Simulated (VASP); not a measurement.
Write the native input for VASP 6.6.1 that does the following.

```
Task                      : relaxation of the atoms
Functional                : PBEsol
Potentials or basis       : VASP PAW PBE potentials, release 64 (Sb, Ga_d, Al)
Cutoff                    : 520 eV
k mesh                    : 5 × 5 × 1
Occupations               : fermi-dirac, width 0.05 eV
Spin                      : no spin polarisation
Dipole correction         : yes
Atoms held fixed (from 0) : [0, 4, 1, 6]
Further INCAR settings    : ALGO = Normal; EDIFF = 1e-06; IBRION = 2; EDIFFG = -0.005; NSW = 60
```

The structure of AlGaSb2 lies in POSCAR:

```
AlGaSb2
1.0
    4.3575627357      0.0000000000      0.0000000000
   -2.1787813679      3.7737600278      0.0000000000
    0.0000000000      0.0000000000     26.5411409051
Sb Ga Al
4 2 2
Selective dynamics
Direct
    0.6666666667      0.3333333333      0.2825801659  F F F
    0.0000000000      0.0000000000      0.4160720326  F F F
    0.3333333334      0.6666666667      0.5504293360  T T T
    0.6666666667      0.3333333333      0.6839212027  T T T
    0.0000000000      0.0000000000      0.3158235746  F F F
    0.6666666667      0.3333333333      0.5836727447  T T T
    0.3333333334      0.6666666667      0.4495706640  F F F
    0.0000000000      0.0000000000      0.7174198341  T T T
```

One way to write it, as run:

INCAR

```
  PREC = Accurate
  ENCUT = 520
  EDIFF = 1E-6
  ISMEAR = -1
  SIGMA = 0.05
  LREAL = False
  LASPH = True
  NELM = 100
  ALGO = Normal
  ISIF = 2
  LWAVE = False
  LCHARG = False
  LDIPOL = True
  IDIPOL = 3
  DIPOL = 0.5 0.5 0.500
  GGA = PS
  IBRION = 2
  NSW = 60
  EDIFFG = -0.005
```

KPOINTS

```
Automatic mesh
0
Gamma
  5 5 1
```

Potentials or basis: VASP PAW PBE potentials, release 64 (Sb, Ga_d, Al).

Launch:

```sh
$ cat potpaw_PBE.64/Sb/POTCAR potpaw_PBE.64/Ga_d/POTCAR potpaw_PBE.64/Al/POTCAR > POTCAR
$ mpirun -np 1 vasp_std > vasp.out
```

Results of the run:

```json
{"Energy gained by relaxing": "3.1 meV/atom", "Ionic steps": "14", "Band gap on the k mesh": "none (metal or under the smearing width)"}
```

Run time: 6.3 min on 1 thread of Intel(R) Xeon(R) 6975P-C (Granite Rapids), with other jobs on the host, peak memory 0.54 GiB.
